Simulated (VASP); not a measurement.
# SrIBr (Pnma) in VASP: single point with LDA

Aim: the single point of SrIBr with LDA.

All numbers are computed with VASP 6.6.1; they aren't measurements. Logs are shortened: lines on timing, memory, paths and dates and some standing lists are left out, and cuts for length are marked.

## Step 1: The cell of the first run

Symmetry: Pnma, No. 62, orthorhombic system. The conventional cell has a = 7.875 Å, b = 4.923 Å, c = 10.627 Å, α = 90.00°, β = 90.00°, γ = 90.00°. Sr (site symmetry m) has 3 Br at 3.00 to 3.02 Å and 4 I at 3.28 to 3.37 Å within 3.9 Å. Within 4.3 Å of I (site symmetry m) lie 4 Sr at 3.28 to 3.37 Å and 5 Br at 3.73 to 3.89 Å and 2 I at 4.04 Å. Within 3.9 Å of Br (site symmetry m) lie 3 Sr at 3.00 to 3.02 Å and 5 I at 3.73 to 3.89 Å and 2 Br at 3.88 Å.

## Step 2: Single point, LDA

INCAR

```
PREC = Accurate
ENCUT = 520
EDIFF = 1E-6
ISMEAR = 0
SIGMA = 0.01
LREAL = False
LASPH = True
NELM = 100
ALGO = Normal
ISIF = 2
LWAVE = False
LCHARG = True
GGA = CA
LELF = True
LVHAR = True
NBANDS = 60
LUSENCCL = False
```

KPOINTS

```
regular mesh
0
Gamma
  2 4 2
```

POSCAR

```
SrIBr
1.0
    7.8747743632      0.0000000000      0.0000000000
    0.0000000000      4.9225991984      0.0000000000
    0.0000000000      0.0000000000     10.6273770764
Sr I Br
4 4 4
Direct
    0.2768223007      0.7500000000      0.4222328202
    0.7768223007      0.7500000000      0.0777671798
    0.7231776993      0.2500000000      0.5777671798
    0.2231776993      0.2500000000      0.9222328202
    0.3628866221      0.7500000000      0.1112992194
    0.8628866221      0.7500000000      0.3887007806
    0.6371133779      0.2500000000      0.8887007806
    0.1371133779      0.2500000000      0.6112992194
    0.5173736942      0.7500000000      0.6406847197
    0.0173736942      0.7500000000      0.8593152803
    0.4826263058      0.2500000000      0.3593152803
    0.9826263058      0.2500000000      0.1406847197
```

Potentials or basis: VASP PAW LDA potentials, release 64 (Sr_sv, I, Br).

Run with:

```bash
$ cat potpaw_LDA.64/Sr_sv/POTCAR potpaw_LDA.64/I/POTCAR potpaw_LDA.64/Br/POTCAR > POTCAR
$ mpirun -np 1 vasp_std > vasp.out
```

OUTCAR:

```text
PREC = Accurate
   ENCUT = 520
   EDIFF = 1E-6
   ISMEAR = 0
   LREAL = False
   LASPH = True
   NELM = 100
   ISIF = 2
   GGA = CA

 ion  position               nearest neighbor table
   1  0.277  0.750  0.422-   9 3.00  11 3.02  11 3.02   6 3.28   8 3.36   8 3.36   5 3.37   3 4.60
                             3 4.60
   2  0.777  0.750  0.078-  10 3.00  12 3.02  12 3.02   5 3.28   7 3.36   7 3.36   6 3.37   4 4.60
                             4 4.60
   3  0.723  0.250  0.578-  11 3.00   9 3.02   9 3.02   8 3.28   6 3.36   6 3.36   7 3.37   1 4.60
                             1 4.60
   4  0.223  0.250  0.922-  12 3.00  10 3.02  10 3.02   7 3.28   5 3.36   5 3.36   8 3.37   2 4.60
                             2 4.60
   5  0.363  0.750  0.111-   2 3.28   4 3.36   4 3.36   1 3.37
   6  0.863  0.750  0.389-   1 3.28   3 3.36   3 3.36   2 3.37
   7  0.637  0.250  0.889-   4 3.28   2 3.36   2 3.36   3 3.37
   8  0.137  0.250  0.611-   3 3.28   1 3.36   1 3.36   4 3.37
   9  0.517  0.750  0.641-   1 3.00   3 3.02   3 3.02
  10  0.017  0.750  0.859-   2 3.00   4 3.02   4 3.02
  11  0.483  0.250  0.359-   3 3.00   1 3.02   1 3.02
  12  0.983  0.250  0.141-   4 3.00   2 3.02   2 3.02

  LATTYP: Found a simple orthorhombic cell.
 ALAT       =     4.9225991984
 B/A-ratio  =     1.5997187758
 C/A-ratio  =     2.1588954632

  Lattice vectors:

 A1 = (   0.0000000000,  -4.9225991984,   0.0000000000)
 A2 = (   7.8747743632,   0.0000000000,   0.0000000000)
 A3 = (   0.0000000000,   0.0000000000,  10.6273770764)

Analysis of symmetry for initial positions (statically):
=====================================================================
 Subroutine PRICEL returns:
 Original cell was already a primitive cell.

 Routine SETGRP: Setting up the symmetry group for a
 simple orthorhombic supercell.

 Subroutine GETGRP returns: Found  8 space group operations
 (whereof  2 operations were pure point group operations)
 out of a pool of  8 trial point group operations.

The static configuration has the point symmetry S_2 .
 The point group associated with its full space group is D_2h.

Analysis of symmetry for dynamics (positions and initial velocities):
=====================================================================
 Subroutine PRICEL returns:
 Original cell was already a primitive cell.

 Routine SETGRP: Setting up the symmetry group for a
 simple orthorhombic supercell.

 Subroutine GETGRP returns: Found  8 space group operations
 (whereof  2 operations were pure point group operations)
 out of a pool of  8 trial point group operations.

The dynamic configuration has the point symmetry S_2 .
 The point group associated with its full space group is D_2h.

 Subroutine INISYM returns: Found  8 space group operations
 (whereof  2 operations are pure point group operations),
 and found     1 'primitive' translations

----------------------------------------------------------------------------------------

                                     Primitive cell

  volume of cell :     411.9634

  direct lattice vectors                    reciprocal lattice vectors
     7.874774363  0.000000000  0.000000000     0.126987765  0.000000000  0.000000000
     0.000000000  4.922599198  0.000000000     0.000000000  0.203144713  0.000000000
     0.000000000  0.000000000 10.627377076     0.000000000  0.000000000  0.094096595

  length of vectors
     7.874774363  4.922599198 10.627377076     0.126987765  0.203144713  0.094096595

  position of ions in fractional coordinates (direct lattice)
     0.276822301  0.750000000  0.422232820
     0.776822301  0.750000000  0.077767180
     0.723177699  0.250000000  0.577767180
     0.223177699  0.250000000  0.922232820
     0.362886622  0.750000000  0.111299219
     0.862886622  0.750000000  0.388700781
     0.637113378  0.250000000  0.888700781
     0.137113378  0.250000000  0.611299219
     0.517373694  0.750000000  0.640684720
     0.017373694  0.750000000  0.859315280
     0.482626306  0.250000000  0.359315280
     0.982626306  0.250000000  0.140684720

  ion indices of the primitive-cell ions
   primitive index   ion index
                 1           1
                 2           2
                 3           3
                 4           4
                 5           5
                 6           6
                 7           7
                 8           8
                 9           9
                10          10
                11          11
                12          12

----------------------------------------------------------------------------------------

 KPOINTS: regular mesh

Automatic generation of k-mesh.
 Grid dimensions read from file:
 generate k-points for:    2    4    2

 Generating k-lattice:

  Cartesian coordinates                     Fractional coordinates (reciprocal lattice)
     0.063493883  0.000000000  0.000000000     0.500000000  0.000000000  0.000000000
     0.000000000  0.050786178  0.000000000     0.000000000  0.250000000  0.000000000
     0.000000000  0.000000000  0.047048298     0.000000000  0.000000000  0.500000000

  Length of vectors
     0.063493883  0.050786178  0.047048298

  Shift w.r.t. Gamma in fractional coordinates (k-lattice)
     0.000000000  0.000000000  0.000000000

 Subroutine IBZKPT returns following result:
 ===========================================

 Found     12 irreducible k-points:

 Following reciprocal coordinates:
            Coordinates               Weight
  0.000000  0.000000  0.000000      1.000000
  0.500000  0.000000  0.000000      1.000000
  0.000000  0.250000  0.000000      2.000000
  0.500000  0.250000  0.000000      2.000000
  0.000000  0.500000  0.000000      1.000000
  0.500000  0.500000  0.000000      1.000000
  0.000000  0.000000  0.500000      1.000000
  0.500000  0.000000  0.500000      1.000000
  0.000000  0.250000  0.500000      2.000000
  0.500000  0.250000  0.500000      2.000000
  0.000000  0.500000  0.500000      1.000000
  0.500000  0.500000  0.500000      1.000000
   k-points           NKPTS =     12   k-points in BZ     NKDIM =     12   number of bands    NBANDS=     60
   number of dos      NEDOS =    301   number of ions     NIONS =     12
   total plane-waves  NPLWV = 192000
   dimension x,y,z NGX =    60 NGY =   40 NGZ =   80
   dimension x,y,z NGXF=   120 NGYF=   80 NGZF=  160
   ions per type =               4   4   4
   NGX,Y,Z   is equivalent  to a cutoff of  12.67, 13.51, 12.51 a.u.
   NGXF,Y,Z  is equivalent  to a cutoff of  25.33, 27.02, 25.03 a.u.
 SYSTEM =  unknown system
   PREC   = accura    normal or accurate (medium, high low for compatibility)
   ISTART =      0    job   : 0-new  1-cont  2-samecut
   ICHARG =      2    charge: 1-file 2-atom 10-const
   ISPIN  =      1    spin polarized calculation?
   LNONCOLLINEAR =      F non collinear calculations
   LSORBIT =      F    spin-orbit coupling
   LASPH  =      T    aspherical Exc in radial PAW
   ENCUT  =  520.0 eV  38.22 Ry    6.18 a.u.  14.64  9.15 19.76*2*pi/ulx,y,z
   NELM   =    100;   NELMIN=  2; NELMDL= -5     # of ELM steps
   EDIFF  = 0.1E-05   stopping-criterion for ELM
   LREAL  =      F    real-space projection
   EDIFFG = 0.1E-04   stopping-criterion for IOM
   NSW    =      0    number of steps for IOM
   IBRION =     -1    ionic relax: 0-MD 1-quasi-New 2-CG
   NFREE  =      0    steps in history (QN), initial steepest desc. (CG)
   ISIF   =      2    stress and relaxation
   ISYM   =      2    0-nonsym 1-usesym 2-fastsym
   POTIM  = 0.5000    time-step for ionic-motion
   TEBEG  =    0.0;   TEEND  =   0.0 temperature during run
   PSTRESS=    0.0 pullay stress
   NELECT =      96.0000    total number of electrons
   NUPDOWN=      -1.0000    fix difference up-down
   EMIN   =  10.00;   EMAX   =-10.00  energy-range for DOS
   EFERMI =   0.00;   METHOD = LEGACY
   ISMEAR =     0;   SIGMA  =   0.01  broadening in eV -4-tet -1-fermi 0-gaus
   EFERMI_NEDOS =   21; number of points for ismear=-14 and -15
   IALGO  =     38    algorithm
   IMIX   =      4    mixing-type and parameters
     AMIX     =   0.40;   BMIX     =  1.00
     AMIX_MAG =   1.60;   BMIX_MAG =  1.00
  volume/ion in A,a.u.               =      34.33       231.67
  Fermi-wavevector in a.u.,A,eV,Ry     =   1.007424  1.903756 13.808599  1.014903
  Thomas-Fermi vector in A             =   2.140228
   LORBIT       =      0    0 simple, 1 ext, 2 COOP (PROOUT), +10 PAW based schemes
   GGA     = CA    functional components
   LHFCALC =     F    Hartree Fock is set to
   AEXX    =    0.0000 exact exchange contribution
   IVDW    =     0    specifies the selected vdW correction
   LEPSILON=     F    determine dielectric tensor
   LRPA    =     F    only Hartree local field effects (RPA)
 non-spin polarized calculation
 Gauss-broadening in eV      SIGMA  =   0.01
  energy-cutoff  :      520.00
  volume of cell :      411.96
 maximum number of plane-waves:     11116
 NGX is ok and might be reduce to    60
   NGX = 29   NGY = 19   NGZ = 39

 number of electron      96.0000006 magnetization

 Free energy of the ion-electron system (eV)
  ---------------------------------------------------
  ext. energy  EPLUGINS =         0.00000000
  ---------------------------------------------------
  free energy    TOTEN  =       -47.16342664 eV

  energy without entropy =      -47.16342664  energy(sigma->0) =      -47.16342664

 E-fermi :   1.4876     XC(G=0):  -8.8231

 val. band max:        1.4442329666   @ k =   0.0000   0.0000   0.0000
 cond. band min:       5.3000533711   @ k =   0.0000   0.0000   0.0000
 fundamental gap:      3.8558204044
 Fermi energy:         1.4875815047

 k-point     1 :       0.0000    0.0000    0.0000
  band No.  band energies     occupation
      1     -32.1499      2.00000
      2     -32.1495      2.00000
      3     -32.1465      2.00000
      4     -32.1464      2.00000
      5     -14.4698      2.00000
      6     -14.4505      2.00000
[... 745 lines left out ...]
     59       7.5869      0.00000
     60       7.5872      0.00000

------------------------ aborting loop because EDIFF is reached ----------------------------------------

  FORCE on cell =-STRESS in cart. coord.  units (eV):
  Direction    XX          YY          ZZ          XY          YZ          ZX
  --------------------------------------------------------------------------------------
  -------------------------------------------------------------------------------------
  Total        0.4108063      0.3343623      0.2115796      0.0000000      0.0000000      0.0000000
  in kB        1.5976768      1.3003770      0.8228596      0.0000000      0.0000000      0.0000000
  external PRESSURE =       1.2403045 kB  Pullay stress =       0.0000000 kB

 VOLUME and BASIS-vectors are now :
 -----------------------------------------------------------------------------
  energy-cutoff  :      520.00
  volume of cell :      411.96
      direct lattice vectors                 reciprocal lattice vectors
     7.874774363  0.000000000  0.000000000     0.126987765  0.000000000  0.000000000
     0.000000000  4.922599198  0.000000000     0.000000000  0.203144713  0.000000000
     0.000000000  0.000000000 10.627377076     0.000000000  0.000000000  0.094096595

 POSITION                                       TOTAL-FORCE (eV/Angst)
 -----------------------------------------------------------------------------------
      2.17991      3.69195      4.48723        -0.011987     -0.000000     -0.012916
      6.11730      3.69195      0.82646        -0.011987     -0.000000      0.012916
      5.69486      1.23065      6.14015         0.011987     -0.000000      0.012916
      1.75747      1.23065      9.80092         0.011987     -0.000000     -0.012916
      2.85765      3.69195      1.18282        -0.005485      0.000000      0.005081
      6.79504      3.69195      4.13087        -0.005485     -0.000000     -0.005081
      5.01712      1.23065      9.44456         0.005485     -0.000000     -0.005081
      1.07974      1.23065      6.49651         0.005485      0.000000      0.005081
      4.07420      3.69195      6.80880        -0.009499      0.000000      0.018647
      0.13681      3.69195      9.13227        -0.009499      0.000000     -0.018647
      3.80057      1.23065      3.81858         0.009499     -0.000000     -0.018647
      7.73796      1.23065      1.49511         0.009499     -0.000000      0.018647
 -----------------------------------------------------------------------------------
    total drift:                               -0.000000     -0.000000      0.000000

  FREE ENERGIE OF THE ION-ELECTRON SYSTEM (eV)
  ---------------------------------------------------
  free  energy   TOTEN  =       -47.1634266447 eV

  energy  without entropy=      -47.1634266447  energy(sigma->0) =      -47.16342664
```

Run time: 90 s. Hardware: 1 × NVIDIA H100 80GB with 1 thread of AMD EPYC 7R13 (Zen 3), shared host; peak memory 1.6 GiB.

What came out:

```
Free energy            : -47.1634 eV
Pressure               : 0.1 GPa
Largest force          : 0.021 eV/Å
Band gap on the k mesh : 3.86 eV
```

Forces on the atoms (eV/Å):
```
Sr  -0.012  0.000 -0.013
Sr  -0.012  0.000  0.013
Sr   0.012  0.000  0.013
Sr   0.012  0.000 -0.013
I   -0.005  0.000  0.005
I   -0.005  0.000 -0.005
I    0.005  0.000 -0.005
I    0.005  0.000  0.005
Br  -0.009  0.000  0.019
Br  -0.009  0.000 -0.019
Br   0.009  0.000 -0.019
Br   0.009  0.000  0.019
```

Levels at points of the mesh, in eV from the valence-band top:
| k point | band 46 | band 47 | band 48 | band 49 | band 50 | band 51 |
| --- | --- | --- | --- | --- | --- | --- |
| (0.00, 0.00, 0.00) | -0.29 | -0.08 | 0.00 | 3.86 | 3.97 | 4.39 |
| (0.50, 0.00, 0.00) | -0.15 | -0.07 | -0.07 | 4.27 | 4.27 | 4.84 |
| (0.00, 0.50, 0.00) | -0.17 | -0.11 | -0.11 | 4.61 | 4.61 | 5.03 |
| (0.50, 0.50, 0.00) | -0.33 | -0.33 | -0.33 | 4.62 | 4.62 | 4.62 |
| (0.00, 0.00, 0.50) | -0.26 | -0.23 | -0.23 | 4.36 | 4.36 | 4.47 |
| (0.50, 0.00, 0.50) | -0.26 | -0.13 | -0.13 | 4.53 | 4.53 | 4.65 |
| (0.00, 0.50, 0.50) | -0.22 | -0.21 | -0.21 | 4.53 | 4.53 | 4.90 |
| (0.50, 0.50, 0.50) | -0.27 | -0.27 | -0.27 | 4.43 | 4.43 | 4.43 |

Caveat: spin-orbit coupling is left out, which moves the levels of the heavy elements. A k mesh can miss the band edges.
